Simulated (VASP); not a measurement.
# Y4Si7Rh8 (a cell with a defect) in VASP: notebook

Y4Si7Rh8 (a cell with a defect) is run at these levels: PBEsol; tasks: single point.

All numbers are computed with VASP 6.6.1; they aren't measurements. Logs are shortened: lines on timing, memory, paths and dates and some standing lists are left out, and cuts for length are marked.

**1. The cell of the first run**

The cell holds a defect, 19 atoms: a = 7.985 Å, b = 7.985 Å, c = 5.666 Å, α = 69.37°, β = 69.37°, γ = 90.00°.

**2. Single point, PBEsol**

The input, INCAR:

```
SYSTEM = Y4Si7Rh8
ALGO = Normal
EDIFF = 1E-6
ENCUT = 520
GGA = PS
ISIF = 2
ISMEAR = -1
LASPH = .TRUE.
LCHARG = .FALSE.
LREAL = Auto
LWAVE = .FALSE.
NBANDS = 111
NELM = 80
PREC = Accurate
SIGMA = 0.05
```

The input, KPOINTS:

```
k-points
0
G
  2 2 3
  0 0 0
```

The input, POSCAR:

```
Y4Si7Rh8
1.0
    0.0000000000      7.9847920000      0.0000000000
    7.9847920000      0.0000000000      0.0000000000
    1.9961980000      1.9961980000     -4.9123440000
Rh Y Si
8 4 7
Direct
    0.3755790444      0.1228169186      0.5001359840
    0.1209933867      0.3728762160      0.5021360475
    0.3761682548      0.6270697185      0.5009125990
    0.1277510561      0.8754603264      0.5009209453
    0.8760241531      0.1284178284      0.4982774008
    0.6291073375      0.3753029804      0.4982906327
    0.8735737047      0.6202768123      0.5022095358
    0.6235164104      0.8748674788      0.5001648907
   -0.0022091434      0.0016615899      0.0075350993
   -0.0023874187      0.4969186371     -0.0058591174
    0.5061193858      0.0054161740     -0.0056948373
    0.5023645955      0.4971283915      0.0075173888
    0.1882771319      0.1892975717      0.2444262861
    0.3135528736      0.3135681526      0.7488107510
    0.1856882127      0.6849882571      0.2526213555
    0.3099742220      0.8092821564      0.7638261897
    0.6901848756      0.1894910566      0.2444283218
    0.6900203582      0.6875619347      0.2445062886
    0.8142722460      0.8129015152      0.7487967048
```

Potentials or basis: VASP PAW PBE potentials, release 64 (Rh_pv, Y_sv, Si).

Started as:

```console
cat potpaw_PBE.64/Rh_pv/POTCAR potpaw_PBE.64/Y_sv/POTCAR potpaw_PBE.64/Si/POTCAR > POTCAR
mpirun -np 1 vasp_std > vasp.out
```

OUTCAR:

```text
SYSTEM = Y4Si7Rh8
   EDIFF = 1E-6
   ENCUT = 520
   GGA = PS
   ISIF = 2
   ISMEAR = -1
   LASPH = .TRUE.
   LREAL = Auto
   NELM = 80
   PREC = Accurate

 ion  position               nearest neighbor table
   1  0.376  0.123  0.500-  14 2.36  17 2.36  16 2.36  13 2.37   4 2.79   8 2.80   2 2.85   6 2.85
                            12 3.14  11 3.16  11 3.16   9 3.20
   2  0.121  0.373  0.502-  15 2.34  13 2.35  14 2.36   5 2.77   7 2.79   1 2.85   3 2.87  10 3.12
                             9 3.16  12 3.18  10 3.20
   3  0.376  0.627  0.501-  14 2.35  15 2.36  18 2.36  16 2.36   8 2.79   4 2.81   6 2.85   2 2.87
                            12 3.16  10 3.17  11 3.20  12 3.20
   4  0.128  0.875  0.501-  19 2.35  15 2.36  13 2.36  16 2.36   1 2.79   3 2.81   5 2.85   7 2.87
                             9 3.16  10 3.17  11 3.20   9 3.20
   5  0.876  0.128  0.498-  13 2.35  17 2.35  19 2.36   2 2.77   6 2.79   4 2.85   8 2.85   9 3.13
                            11 3.13  10 3.14   9 3.20
   6  0.629  0.375  0.498-  18 2.35  17 2.35  14 2.36   7 2.77   5 2.79   3 2.85   1 2.85  12 3.13
                            11 3.13  10 3.14  12 3.20
   7  0.874  0.620  0.502-  15 2.34  18 2.35  19 2.36   6 2.77   2 2.79   8 2.85   4 2.87  10 3.12
                            12 3.16   9 3.18  10 3.20
   8  0.624  0.875  0.500-  19 2.36  17 2.36  16 2.36  18 2.37   3 2.79   1 2.80   7 2.85   5 2.85
                             9 3.14  11 3.16  11 3.16  12 3.20
   9  0.998  0.002  0.008-  17 3.03  13 3.04  18 3.07  14 3.09  16 3.09  15 3.09  19 3.10   5 3.13
[... 7 lines left out ...]
  13  0.188  0.189  0.244-   5 2.35   2 2.35   4 2.36   1 2.37  14 2.43   9 3.04  10 3.07  12 3.07
                            11 3.09   9 3.75
  14  0.314  0.314  0.749-   3 2.35   1 2.36   2 2.36   6 2.36  13 2.43  10 3.07  11 3.07   9 3.09
                            12 3.10  12 3.64
  15  0.186  0.685  0.253-   2 2.34   7 2.34   4 2.36   3 2.36  16 2.40  12 3.09   9 3.09  10 3.12
                            11 3.16  10 3.64
  16  0.310  0.809  0.764-   1 2.36   8 2.36   3 2.36   4 2.36  15 2.40  11 3.08  12 3.09   9 3.09
                            10 3.09
  17  0.690  0.189  0.244-   6 2.35   5 2.35   1 2.36   8 2.36  10 3.03   9 3.03  12 3.03  11 3.04
                            11 3.68
  18  0.690  0.688  0.245-   6 2.35   7 2.35   3 2.36   8 2.37  19 2.44  12 3.04  10 3.07   9 3.07
                            11 3.09  12 3.75
  19  0.814  0.813  0.749-   4 2.35   8 2.36   7 2.36   5 2.36  18 2.44  10 3.07  11 3.07  12 3.09
                             9 3.10   9 3.64

  LATTYP: Found a base centered monoclinic cell.
 ALAT       =    11.2922011391
 B/A-ratio  =     1.0000000000
 C/A-ratio  =     0.5017401935
 COS(beta)  =    -0.4982658420

  Lattice vectors:

 A1 = (   0.0000000000,  -7.9847920000,   0.0000000000)
 A2 = (  -7.9847920000,   0.0000000000,   0.0000000000)
 A3 = (   1.9961980000,   1.9961980000,  -4.9123440000)

Analysis of symmetry for initial positions (statically):
=====================================================================
 Subroutine PRICEL returns:
 Original cell was already a primitive cell.

 Routine SETGRP: Setting up the symmetry group for a
 base centered monoclinic supercell.

 Subroutine GETGRP returns: Found  1 space group operations
 (whereof  1 operations were pure point group operations)
 out of a pool of  4 trial point group operations.

The static configuration has the point symmetry C_1 .

Analysis of symmetry for dynamics (positions and initial velocities):
=====================================================================
 Subroutine PRICEL returns:
 Original cell was already a primitive cell.

 Routine SETGRP: Setting up the symmetry group for a
 base centered monoclinic supercell.

 Subroutine GETGRP returns: Found  1 space group operations
 (whereof  1 operations were pure point group operations)
 out of a pool of  4 trial point group operations.

The dynamic configuration has the point symmetry C_1 .

 Subroutine INISYM returns: Found  1 space group operations
 (whereof  1 operations are pure point group operations),
 and found     1 'primitive' translations

----------------------------------------------------------------------------------------

                                     Primitive cell

  volume of cell :     313.1958

  direct lattice vectors                    reciprocal lattice vectors
     0.000000000  7.984792000  0.000000000     0.000000000  0.125238078  0.050892201
     7.984792000  0.000000000  0.000000000     0.125238078  0.000000000  0.050892201
     1.996198000  1.996198000 -4.912344000     0.000000000  0.000000000 -0.203568805

  length of vectors
     7.984792000  7.984792000  5.665751185     0.135183550  0.135183550  0.203568805

  position of ions in fractional coordinates (direct lattice)
     0.375579044  0.122816919  0.500135984
[... 53 lines left out ...]
     0.062619039  0.000000000  0.025446101     0.000000000  0.500000000  0.000000000
     0.000000000  0.000000000 -0.067856268     0.000000000  0.000000000  0.333333333

  Length of vectors
     0.067591775  0.067591775  0.067856268

  Shift w.r.t. Gamma in fractional coordinates (k-lattice)
     0.000000000  0.000000000  0.000000000

 Subroutine IBZKPT returns following result:
 ===========================================

 Found      8 irreducible k-points:

 Following reciprocal coordinates:
            Coordinates               Weight
  0.000000  0.000000  0.000000      1.000000
  0.500000  0.000000  0.000000      1.000000
  0.000000  0.500000  0.000000      1.000000
  0.500000  0.500000  0.000000      1.000000
  0.000000  0.000000  0.333333      2.000000
  0.500000  0.000000  0.333333      2.000000
  0.000000  0.500000 -0.333333      2.000000
  0.500000  0.500000  0.333333      2.000000
   k-points           NKPTS =      8   k-points in BZ     NKDIM =      8   number of bands    NBANDS=    111
   number of dos      NEDOS =    301   number of ions     NIONS =     19
   total plane-waves  NPLWV = 151200
   dimension x,y,z NGX =    60 NGY =   60 NGZ =   42
   dimension x,y,z NGXF=   120 NGYF=  120 NGZF=   84
   ions per type =               8   4   7
   NGX,Y,Z   is equivalent  to a cutoff of  12.49, 12.49, 12.32 a.u.
   NGXF,Y,Z  is equivalent  to a cutoff of  24.98, 24.98, 24.65 a.u.
 SYSTEM =  Y4Si7Rh8
   PREC   = accura    normal or accurate (medium, high low for compatibility)
   ISTART =      0    job   : 0-new  1-cont  2-samecut
   ICHARG =      2    charge: 1-file 2-atom 10-const
   ISPIN  =      1    spin polarized calculation?
   LNONCOLLINEAR =      F non collinear calculations
   LSORBIT =      F    spin-orbit coupling
   LASPH  =      T    aspherical Exc in radial PAW
   ENCUT  =  520.0 eV  38.22 Ry    6.18 a.u.  14.85 14.85 10.53*2*pi/ulx,y,z
   NELM   =     80;   NELMIN=  2; NELMDL= -5     # of ELM steps
   EDIFF  = 0.1E-05   stopping-criterion for ELM
   LREAL  =      T    real-space projection
   EDIFFG = 0.1E-04   stopping-criterion for IOM
   NSW    =      0    number of steps for IOM
   IBRION =     -1    ionic relax: 0-MD 1-quasi-New 2-CG
   NFREE  =      0    steps in history (QN), initial steepest desc. (CG)
   ISIF   =      2    stress and relaxation
   ISYM   =      2    0-nonsym 1-usesym 2-fastsym
   POTIM  = 0.5000    time-step for ionic-motion
   TEBEG  =    0.0;   TEEND  =   0.0 temperature during run
   PSTRESS=    0.0 pullay stress
   NELECT =     192.0000    total number of electrons
   NUPDOWN=      -1.0000    fix difference up-down
   EMIN   =  10.00;   EMAX   =-10.00  energy-range for DOS
   EFERMI =   0.00;   METHOD = LEGACY
   ISMEAR =    -1;   SIGMA  =   0.05  broadening in eV -4-tet -1-fermi 0-gaus
   EFERMI_NEDOS =   21; number of points for ismear=-14 and -15
   IALGO  =     38    algorithm
   IMIX   =      4    mixing-type and parameters
     AMIX     =   0.40;   BMIX     =  1.00
     AMIX_MAG =   1.60;   BMIX_MAG =  1.00
  volume/ion in A,a.u.               =      16.48       111.24
  Fermi-wavevector in a.u.,A,eV,Ry     =   1.390710  2.628061 26.314679  1.934074
  Thomas-Fermi vector in A             =   2.514619
   LORBIT       =      0    0 simple, 1 ext, 2 COOP (PROOUT), +10 PAW based schemes
   GGA     = PS    functional components
   LHFCALC =     F    Hartree Fock is set to
   AEXX    =    0.0000 exact exchange contribution
   IVDW    =     0    specifies the selected vdW correction
   LEPSILON=     F    determine dielectric tensor
   LRPA    =     F    only Hartree local field effects (RPA)
 non-spin polarized calculation
  energy-cutoff  :      520.00
  volume of cell :      313.20
 maximum number of plane-waves:      8454
 NGX is ok and might be reduce to    60
   NGX = 29   NGY = 29   NGZ = 21

 number of electron     191.9999993 magnetization

 Free energy of the ion-electron system (eV)
  ---------------------------------------------------
  ext. energy  EPLUGINS =         0.00000000
  ---------------------------------------------------
  free energy    TOTEN  =      -152.70558700 eV

  energy without entropy =     -152.63970981  energy(sigma->0) =     -152.67264840

 E-fermi :   8.4613     XC(G=0): -11.9805

 val. band max:        8.4224714381   @ k =   0.5000   0.0000   0.0000
 cond. band min:       8.5863480658   @ k =   0.0000   0.5000  -0.3333
 fundamental gap:      0.1638766278
 Fermi energy:         8.4612680886

 k-point     1 :       0.0000    0.0000    0.0000
  band No.  band energies     occupation
      1     -38.3185      2.00000
      2     -38.2968      2.00000
      3     -38.2876      2.00000
      4     -38.2860      2.00000
      5     -38.1655      2.00000
      6     -38.1625      2.00000
[... 877 lines left out ...]
    107      10.6546      0.00000
    108      10.9730      0.00000
 [bands above 108 left out]

------------------------ aborting loop because EDIFF is reached ----------------------------------------

  FORCE on cell =-STRESS in cart. coord.  units (eV):
  Direction    XX          YY          ZZ          XY          YZ          ZX
  --------------------------------------------------------------------------------------
  -------------------------------------------------------------------------------------
  Total        2.6760667      2.6777841     -1.9231245     -0.4141283      0.4347628      0.4321214
  in kB       13.6896244     13.6984097     -9.8378906     -2.1185049      2.2240625      2.2105500
  external PRESSURE =       5.8500478 kB  Pullay stress =       0.0000000 kB

 VOLUME and BASIS-vectors are now :
 -----------------------------------------------------------------------------
  energy-cutoff  :      520.00
  volume of cell :      313.20
      direct lattice vectors                 reciprocal lattice vectors
     0.000000000  7.984792000  0.000000000     0.000000000  0.125238078  0.050892201
     7.984792000  0.000000000  0.000000000     0.125238078  0.000000000  0.050892201
     1.996198000  1.996198000 -4.912344000     0.000000000  0.000000000 -0.203568805

 POSITION                                       TOTAL-FORCE (eV/Angst)
 -----------------------------------------------------------------------------------
      1.97904      3.99729     -2.45684         0.000177     -0.001312     -0.001630
      3.97970      1.96847     -2.46667        -0.001587     -0.013009     -0.006277
      6.00694      4.00355     -2.46066         0.002344      0.000320     -0.001240
      7.99031      2.02000     -2.46070        -0.000109      0.004331      0.000158
      2.02005      7.98953     -2.44771         0.014330     -0.001550     -0.008684
      3.99140      6.01798     -2.44777        -0.000709      0.013948     -0.009490
[... 11 lines left out ...]
      5.97812      5.99775     -1.20110         0.001006     -0.003075      0.026774
      7.98560      7.99654     -3.67835         0.003439      0.001144     -0.029040
 -----------------------------------------------------------------------------------
    total drift:                                0.001744     -0.004762     -0.002576

  FREE ENERGIE OF THE ION-ELECTRON SYSTEM (eV)
  ---------------------------------------------------
  free  energy   TOTEN  =      -152.7055869952 eV

  energy  without entropy=     -152.6397098143  energy(sigma->0) =     -152.67264840
```

Run time: 5.4 min. Hardware: 1 thread of Intel Xeon 6975P-C (Granite Rapids), shared host; peak memory 0.5 GiB.

What came out:

* Free energy: -152.7056 eV
* Pressure: 0.6 GPa
* Largest force: 0.029 eV/Å
* Band gap on the k mesh: zero (bands 96 and 97 overlap by 0.79 eV)

Forces in eV/Å, atoms in the order of the input:
```
Rh   0.000 -0.001 -0.002
Rh  -0.002 -0.013 -0.006
Rh   0.002  0.000 -0.001
Rh   0.000  0.004  0.000
Rh   0.014 -0.002 -0.009
Rh  -0.001  0.014 -0.009
Rh  -0.013  0.000 -0.005
Rh   0.001  0.000 -0.001
Y    0.000 -0.001  0.002
Y   -0.001 -0.001 -0.002
Y    0.000  0.001  0.002
Y   -0.002  0.001  0.002
Si   0.000  0.001  0.024
Si   0.001  0.005 -0.025
Si  -0.002 -0.004  0.028
Si  -0.001 -0.002 -0.023
Si  -0.002 -0.001  0.027
Si   0.001 -0.003  0.027
Si   0.003  0.001 -0.029
```

Caveat: the k points lie up to 0.43 Å⁻¹ apart, too coarse for converged energies and pressures of a metal; the PAW data sets were made with another functional, which shifts forces and pressure a little.

[end of part 1 of 3]

The gap in the log of VASP goes by the Fermi energy; the results here count the filled bands.